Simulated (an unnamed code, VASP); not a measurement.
MgW: VASP beside the unnamed code

```xyz
4
Lattice="4.6946 -0.0093 0.0178 -0.0112 5.7374 0.0001 -0.0097 0.0001 4.8914" Properties=species:S:1:pos:R:3 pbc="T T T"
Mg    2.3441    1.8816    3.6507
Mg    2.3147    3.9155    1.2158
W    -0.0361    4.6652    3.7405
W     0.0300    1.0035    1.1937
```

Change from the starting cell: all atoms moved at random, cell strained at random.

Alike in both runs: task single point; functional PBEsol; k mesh 8 × 6 × 8; occupations gaussian, width 0.1 eV; no spin polarisation.

```csv
,VASP,unnamed code
version,VASP 6.6.1,unnamed code
potentials or method,"VASP PAW PBE potentials, release 64 (Mg, W_sv)","scalar-relativistic, plane waves, PAW"
plane-wave cutoff (eV),520,420
valence electrons in the cell,32,48
```

|  | VASP | unnamed code | unnamed code less VASP |
| --- | --- | --- | --- |
| gap on the k mesh at the Fermi level (eV) | none | none | - |
| pressure (GPa) | -21.5 | -21.4 | +0.06 |
| largest component of the traceless stress (GPa) | 4.38 | 4.38 | +0.001 |
| rms of the force components (eV/Å) | 1.253 | 1.255 | +0.0025 |

Atom by atom the forces differ by 0.003 eV/Å (rms over components). A gap of «none» marks a metal or a gap that the smearing closes. With one functional, cell and mesh, what is left measures potentials, basis and numerics. The two sets of potentials don't hold the same shells in valence.

Caveats: so large a pressure means that the cell lies far from this level's equilibrium, or that cutoff or potentials fall short (VASP); the potentials were made for another functional, which shifts forces and pressure (VASP). Spin-orbit coupling is left out, which matters for the levels of W.

Time and hardware:

- unnamed code: 202 s of wall time on 1 thread (processor not recorded), started by `dft run input.yaml --threads 1 --pin off --max-ram 1331MiB --backend cpu --events-out ev --progress --plain --runs-dir out`.

Each time is that of a single run on a host shared with other jobs, which can slow it. A run may also have computed things that aren't shown. The unnamed code was a development build. These times show the scale of the cost.
